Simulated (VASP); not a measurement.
# K16Be16O25 (a cell with a defect) in VASP: single point with HSE06

Aim: the single point of K16Be16O25 (a cell with a defect) with HSE06.

Program: VASP 6.6.1. These are calculated values, not measurements. Logs are shortened: lines on timing, memory, paths and dates and some standing lists are left out, and cuts for length are marked.

### Step 1. The cell of the first run

The cell holds a defect, 57 atoms: a = 12.449 Å, b = 10.039 Å, c = 12.449 Å, α = 129.35°, β = 99.84°, γ = 113.21°.

### Step 2. Single point, HSE06

File POSCAR:

```
K16Be16O25
1.0
   -7.6607507900      8.0156953900      5.6610429300
    2.2018195400     -8.0156953900      5.6283697000
    7.6607507900      8.0156953900     -5.6610429300
K Be O
16 16 25
Direct
    0.1691573400      0.1485015400      0.3500953400
    0.1763245000      0.6715355500      0.8770616000
    0.6672882700      0.1530121400      0.8529170700
    0.6673357200      0.6546881200      0.3588111400
    0.2641350600      0.2463117700      0.1316214400
    0.2662227900      0.7249640200      0.6169609400
    0.7475413300      0.2148009200      0.6100801900
    0.7587141500      0.7195711300      0.1171647100
    0.1981583800      0.0897749000      0.7600479800
    0.1913873400      0.5908107200      0.2597721600
    0.6930119400      0.0680860700      0.2460008500
    0.6900436000      0.5973612600      0.7708654400
    0.3822273300      0.5174852600      0.7770553800
    0.4140615000      1.0427178700      0.3047490400
    0.8842435400      0.5196882700      0.2804584600
    0.8855738100      1.0199555000      0.7807434700
    0.0197214600      0.4837171400      0.9603918500
    0.0215648000      0.9874994000      0.4621021900
    0.5205991000      0.4785204700      0.4574998800
    0.5238800500      0.9874905900      0.9620424800
   -0.0233907800      0.2657384800      0.2889989600
   -0.0165901300      0.7793200500      0.7998383200
    0.4705654700      0.2623466800      0.7850409400
    0.4681048600      0.7491555200      0.2833616700
    0.4682929800      0.0547431000      0.5852457300
    0.4691843200      0.5623048200      0.0814951600
    0.9742664900      0.0675873100      0.0882095700
    0.9833195600      0.5713872900      0.5873013400
    0.5157576700      0.1803158000      0.1568109700
    0.5185377800      0.6808693100      0.6556319100
    1.0143003000      0.1826362600      0.6561781400
    1.0195273000      0.6836551500      0.1598903600
   -0.0102898200      0.3149354100      0.7869921700
   -0.0029052000      0.8192943300      0.2921257300
    0.4824622100      0.3064427700      0.2786190300
    0.5007070100      0.8214099700      0.7923697300
   -0.0306028800     -0.0660695300     -0.0713778600
   -0.0282894200      0.4360468900      0.4269272600
    0.4635929400     -0.0924512700      0.4280772400
    0.4687844500      0.4355137300     -0.0749903000
    0.3452894500     -0.0011751600      0.6107782400
    0.3429496800      0.4915493600      0.0996895500
    0.8540033900      0.0029427100      0.1148861200
    0.8651720800      0.5074851000      0.6228784700
    0.1011039200      0.2472177400      0.5965427300
    0.1116869600      0.7488241100      0.1045106600
    0.6040153600      0.2475258800      0.0982887100
    0.6061212500      0.7422285900      0.5956380300
    0.4488611800      0.4268049400      0.5337390600
    0.4537913000      0.9277718400      1.0344807600
    0.9476923300      0.4268351700      1.0336587700
    0.9528261300      0.9312959500      0.5376078700
    0.1064396900      0.3212056100      0.2741181200
    0.1060818300      0.8161564000      0.7765081400
    0.6003381800      0.3115564600      0.7700225400
    0.6001932900      0.8098248900      0.2717589000
    0.7091306300      0.3768251800      0.5120556300
```

File INCAR.step1:

```
PREC = Accurate ; ENCUT = 520
EDIFF = 1E-5 ; ISMEAR = -1
SIGMA = 0.01 ; LREAL = Auto
LASPH = T ; NELM = 80
ALGO = Normal ; ISIF = 2
LWAVE = T ; LCHARG = F
NBANDS = 197 ; GGA = PE
LUSENCCL = F
```

File INCAR.step2:

```
PREC = Accurate ; ENCUT = 520
EDIFF = 1E-7 ; ISMEAR = -1
SIGMA = 0.01 ; LREAL = Auto
LASPH = T ; NELM = 80
ALGO = Normal ; ISIF = 2
LWAVE = F ; LCHARG = F
GGA = PE ; LHFCALC = T
HFSCREEN = 0.2079 ; PRECFOCK = Fast
NBANDS = 197 ; ISTART = 1
LUSENCCL = F
```

File KPOINTS:

```
Automatic mesh
0
Gamma
  1 1 1
  0.25 0.25 0.25
```

Potentials or basis: VASP PAW PBE potentials, release 64 (K_sv, Be, O).

The run is started by

```console
cat potpaw_PBE.64/K_sv/POTCAR potpaw_PBE.64/Be/POTCAR potpaw_PBE.64/O/POTCAR > POTCAR
cp INCAR.step1 INCAR
mpirun -np 1 vasp_std > vasp.out
cp INCAR.step2 INCAR
mpirun -np 1 vasp_std > vasp.out
```

OUTCAR:

```text
PREC = Accurate
   ENCUT = 520
   EDIFF = 1E-7
   ISMEAR = -1
   LREAL = Auto
   LASPH = T
   NELM = 80
   ISIF = 2
   GGA = PE
   LHFCALC = T
   HFSCREEN = 0.2079
   PRECFOCK = Fast
   ISTART = 1

 ion  position               nearest neighbor table
   1  0.169  0.149  0.350-  49 2.58  34 2.63  46 2.72  53 2.72  32 2.91  18 3.05  27 3.09  13 3.39
                            14 3.62   5 3.65
   2  0.176  0.672  0.877-  50 2.58  33 2.63  54 2.71  46 2.78  45 2.84  17 2.95  31 2.98  14 3.43
                            13 3.51
   3  0.667  0.153  0.853-  51 2.59  36 2.61  55 2.67  48 2.79  30 2.95  20 3.02  25 3.05  15 3.40
                            16 3.49   7 3.67   6 3.75   8 3.79
   4  0.667  0.655  0.359-  35 2.64  52 2.64  56 2.68  47 2.76  48 2.84  29 2.94  19 2.99  16 3.36
                            15 3.49   8 3.72   5 3.77
   5  0.264  0.246  0.132-  42 2.58  35 2.59  37 2.72  54 2.86  53 2.87  22 2.97  27 3.09  10 3.36
                             9 3.61   1 3.65   4 3.77
   6  0.266  0.725  0.617-  41 2.59  36 2.67  38 2.72  53 2.72  21 2.99  28 3.08   9 3.46  10 3.53
                             3 3.75
   7  0.748  0.215  0.610-  44 2.60  39 2.64  57 2.70  56 2.72  33 2.74  24 2.95  25 3.06  12 3.49
                            11 3.59   3 3.67
   8  0.759  0.720  0.117-  43 2.64  40 2.68  34 2.69  55 2.76  23 2.99  11 3.33  12 3.47   4 3.72
                             3 3.79
   9  0.198  0.090  0.760-  40 2.64  54 2.69  52 2.69  42 2.73  41 2.82  26 2.93  23 2.99   6 3.46
                             5 3.61  16 3.76
  10  0.191  0.591  0.260-  39 2.57  53 2.63  51 2.67  41 2.79  25 2.94  32 3.02  24 3.04   5 3.36
                             6 3.53  15 3.69
  11  0.693  0.068  0.246-  57 2.62  56 2.64  50 2.66  38 2.73  43 2.81  21 3.03   8 3.33   7 3.59
                            14 3.61  13 3.76
  12  0.690  0.597  0.771-  55 2.63  57 2.64  49 2.68  37 2.71  43 2.73  27 2.97  30 3.03   8 3.47
[... 9 lines left out ...]
  17  0.020  0.484  0.960-  33 1.50  46 1.57  51 1.58  32 1.97   2 2.95  16 2.98
  18  0.022  0.987  0.462-  34 1.50  45 1.56  52 1.58  31 1.97  15 3.00   1 3.05
  19  0.521  0.479  0.457-  35 1.51  48 1.57  49 1.59  30 1.98  14 2.92   4 2.99
  20  0.524  0.987  0.962-  36 1.51  47 1.56  50 1.57  29 1.98  13 2.99   3 3.02
  21  0.977  0.266  0.289-  38 1.51  43 1.56  53 1.57  27 1.96   6 2.99  11 3.03
  22  0.983  0.779  0.800-  37 1.47  54 1.55  44 1.60  28 2.09   5 2.97
  23  0.471  0.262  0.785-  40 1.50  41 1.57  55 1.57  25 1.97   8 2.99   9 2.99
  24  0.468  0.749  0.283-  39 1.50  42 1.57  56 1.58  26 1.97   7 2.95  10 3.04
  25  0.468  0.055  0.585-  39 1.50  41 1.57  55 1.58  23 1.97  10 2.94   3 3.05   7 3.06
  26  0.469  0.562  0.081-  40 1.50  56 1.57  42 1.57  24 1.97   9 2.93
  27  0.974  0.068  0.088-  37 1.51  43 1.57  53 1.57  21 1.96  12 2.97   5 3.09   1 3.09
  28  0.983  0.571  0.587-  38 1.47  54 1.55  44 1.62  22 2.09   6 3.08
  29  0.516  0.180  0.157-  35 1.51  50 1.58  47 1.58  20 1.98   4 2.94  14 3.09
  30  0.519  0.681  0.656-  36 1.51  49 1.57  48 1.57  19 1.98   3 2.95  12 3.03
[... 275 lines left out ...]
  Thomas-Fermi vector in A             =   2.307331
   LORBIT       =      0    0 simple, 1 ext, 2 COOP (PROOUT), +10 PAW based schemes
   GGA     = PE    functional components
   LHFCALC =     T    Hartree Fock is set to
   PRECFOCK=fast      Normal, Fast or Accurate (Low or Medium for compatibility)
   ENCUT4O =  -1.0   cutoff for four orbital integrals eV
   NKREDX  =     1    reduce k-point grid by
   NKREDY  =     1    reduce k-point grid by
   NKREDZ  =     1    reduce k-point grid by
   AEXX    =    0.2500 exact exchange contribution
   HFSCREEN=    0.2079 screening length (either q_TF or 0.3 A-1)
   HFSCREENC=   0.2079 screening length for correlation (either q_TF or 0.3 A-1)
   ENCUTFOCK=  -1.0 apply spherical cutoff to Coloumb kernel
   IVDW    =     0    specifies the selected vdW correction
   LEPSILON=     F    determine dielectric tensor
   LRPA    =     F    only Hartree local field effects (RPA)
 non-spin polarized calculation
  energy-cutoff  :      520.00
  volume of cell :      891.06
 maximum number of plane-waves:     24010
 NGX is ok and might be reduce to    96
  NGX = 48; NGY = 40; NGZ = 48

 number of electron     326.0000003 magnetization

 Free energy of the ion-electron system (eV)
  ---------------------------------------------------
  ext. energy  EPLUGINS =         0.00000000
  ---------------------------------------------------
  free energy    TOTEN  =      -373.84669814 eV

  energy without entropy =     -373.84669814  energy(sigma->0) =     -373.84669814

 E-fermi :  -0.6306     XC(G=0):  -6.9491

 val. band max:       -0.9679813834   @ k =   0.2500   0.2500   0.2500
 cond. band min:       4.4983481404   @ k =   0.2500   0.2500   0.2500
 fundamental gap:      5.4663295238
 Fermi energy:        -0.6306366134

 k-point     1 :       0.2500    0.2500    0.2500
  band No.  band energies     occupation
      1     -31.6618      2.00000
      2     -31.6412      2.00000
      3     -31.5409      2.00000
      4     -31.5304      2.00000
      5     -31.5215      2.00000
      6     -31.4690      2.00000
[... 167 lines left out ...]
    174       6.3229      0.00000
    175       6.4318      0.00000
 [bands above 175 left out]

------------------------ aborting loop because EDIFF is reached ----------------------------------------

  FORCE on cell =-STRESS in cart. coord.  units (eV):
  Direction    XX          YY          ZZ          XY          YZ          ZX
  --------------------------------------------------------------------------------------
  -------------------------------------------------------------------------------------
  Total       -6.9236931     16.6796855      9.0309410     -0.1595677      0.1915233      2.3924323
  in kB      -12.4492155     29.9910751     16.2381736     -0.2869123      0.3443703      4.3017368
  external PRESSURE =      11.2600111 kB  Pullay stress =       0.0000000 kB

 VOLUME and BASIS-vectors are now :
 -----------------------------------------------------------------------------
  energy-cutoff  :      520.00
  volume of cell :      891.06
      direct lattice vectors                 reciprocal lattice vectors
    -7.660750790  8.015695390  5.661042930     0.000293918  0.062377620  0.088720690
     2.201819540 -8.015695390  5.628369700     0.101850049  0.000000000  0.137827579
     7.660750790  8.015695390 -5.661042930     0.101556131  0.062377620  0.049106889

 POSITION                                       TOTAL-FORCE (eV/Angst)
 -----------------------------------------------------------------------------------
      1.71309      2.97183     -0.18848         0.015339     -0.006373      0.018327
      6.84677      3.06080     -0.18725        -0.000320     -0.008693      0.019883
      1.75896     10.95900     -0.18964         0.003532     -0.003389      0.026708
     -0.92202      2.97750      5.43140         0.005365     -0.009646      0.028025
     -0.47282      1.19790      2.13650         0.007561      0.009368     -0.007890
      4.28316      1.26824      2.09482         0.024456      0.023080     -0.012320
[... 49 lines left out ...]
     -0.73297      0.49799      6.41728        -0.017033     -0.130196     -0.266384
     -0.68004      6.76814      3.23656        -0.006228      0.166971      0.232776
 -----------------------------------------------------------------------------------
    total drift:                               -0.029847      0.011003     -0.005717

  FREE ENERGIE OF THE ION-ELECTRON SYSTEM (eV)
  ---------------------------------------------------
  free  energy   TOTEN  =      -373.8466981416 eV

  energy  without entropy=     -373.8466981416  energy(sigma->0) =     -373.84669814
```

Run time: 6.9 min. Hardware: 1 × NVIDIA H100 80GB with 1 thread of Intel Xeon Platinum 8481C at 2.70GHz (Sapphire Rapids), shared host; peak memory 1.9 GiB.

What came out:

| Property | Result |
| --- | --- |
| Free energy | -373.8467 eV |
| Pressure | 1.1 GPa |
| Largest force | 0.324 eV/Å |
| Band gap on the k mesh | 5.47 eV |

Forces on the atoms (eV/Å):
```
K    0.015 -0.006  0.018
K    0.000 -0.009  0.020
K    0.004 -0.003  0.027
K    0.005 -0.010  0.028
K    0.008  0.009 -0.008
K    0.024  0.023 -0.012
K    0.026  0.083  0.005
K    0.023  0.028  0.000
K   -0.004  0.009 -0.040
K   -0.006 -0.006 -0.025
K   -0.049  0.018 -0.001
K    0.039  0.012 -0.005
K   -0.024  0.020 -0.011
K   -0.027 -0.012 -0.065
K   -0.020  0.037  0.000
K   -0.021  0.042  0.009
Be  -0.029 -0.036 -0.014
Be  -0.025 -0.029 -0.005
Be  -0.013 -0.084 -0.025
Be  -0.018 -0.035 -0.013
Be   0.030 -0.037  0.011
Be   0.025 -0.010  0.037
Be   0.027 -0.037  0.004
Be   0.027 -0.033 -0.007
Be  -0.045 -0.009 -0.003
Be  -0.026  0.001  0.003
Be  -0.036 -0.011  0.015
Be  -0.037  0.022  0.046
Be   0.022 -0.055 -0.024
Be   0.034  0.001 -0.004
Be   0.037 -0.003 -0.005
Be   0.036 -0.006 -0.012
O   -0.005  0.089  0.049
O   -0.006  0.081  0.047
O   -0.017  0.136  0.056
O   -0.009  0.087  0.038
O   -0.035  0.125 -0.052
O    0.060  0.123 -0.054
O    0.012  0.069 -0.018
O    0.004  0.102 -0.049
O    0.000  0.047  0.321
O    0.025  0.044  0.320
O    0.002  0.038  0.312
O    0.010 -0.191 -0.005
O   -0.013  0.042 -0.305
O   -0.009  0.045 -0.295
O   -0.021  0.055 -0.298
O   -0.001  0.051 -0.317
O    0.004 -0.112  0.278
O    0.024 -0.118  0.284
O    0.006 -0.110  0.278
O    0.009 -0.129  0.255
O   -0.007 -0.119 -0.287
O   -0.006 -0.145 -0.201
O   -0.006 -0.120 -0.268
O   -0.017 -0.130 -0.266
O   -0.006  0.167  0.233
```

Caveat: the k points lie up to 0.68 Å⁻¹ apart; the PAW data sets were made with another functional, which shifts forces and pressure a little.
